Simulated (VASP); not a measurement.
Set up this calculation in VASP 6.6.1, as the native input.

| Quantity | Value |
| --- | --- |
| Task | single point |
| Functional | PBE |
| Potentials or basis | VASP PAW PBE potentials, release 64 (Zr_sv, Be, S) |
| Cutoff | 520 eV |
| k mesh | 6 × 4 × 4 |
| Occupations | gaussian, width 0.2 eV |
| Spin | no spin polarisation |
| Dipole correction | no |
| Further INCAR settings | ALGO = Normal; EDIFF = 1e-06; NBANDS = 34 |

The structure of Zr2BeS4 lies in POSCAR:

```
Zr2BeS4
1.0
    0.0000609358     -3.5598356052      0.0000386033
   -6.0359830845      0.0001177589     -0.0011217291
    0.0950540871      0.0000303648     -6.1887021570
Zr Be S
2 1 4
Direct
   -0.0000605999      0.0029611316      0.0201260521
    0.5001619805      0.0113512077      0.5297766534
    0.4998052762      0.3964717831      0.1833416216
    1.0001105361      0.7617827315      0.6838503252
    0.4998926724      0.7469468531      0.1922163540
    1.0000922049      0.2924096769      0.3550671854
    0.4999979298      0.2780755958      0.8656218282
```

These files were run (other wordings do the same):

INCAR

```
ALGO = Normal
EDIFF = 1E-6
ENCUT = 520
GGA = PE
ISIF = 2
ISMEAR = 0
LASPH = T
LCHARG = F
LREAL = F
LWAVE = F
NBANDS = 34
NELM = 100
PREC = Accurate
SIGMA = 0.2
```

KPOINTS

```
k-points
0
Gamma
  6 4 4
```

Potentials or basis: VASP PAW PBE potentials, release 64 (Zr_sv, Be, S).

Run with:

```sh
$ cat potpaw_PBE.64/Zr_sv/POTCAR potpaw_PBE.64/Be/POTCAR potpaw_PBE.64/S/POTCAR > POTCAR
$ mpirun -np 1 vasp_std > vasp.out
```

Results of the run:

| Item | Value |
| --- | --- |
| Pressure | 0.0 GPa |
| Largest force | 0.021 eV/Å |
| Band gap on the k mesh | zero (bands 25 and 26 overlap by 1.36 eV) |

Run time: 6.6 min on 1 thread of Intel Xeon 8259CL (shared host), peak memory 0.36 GiB.
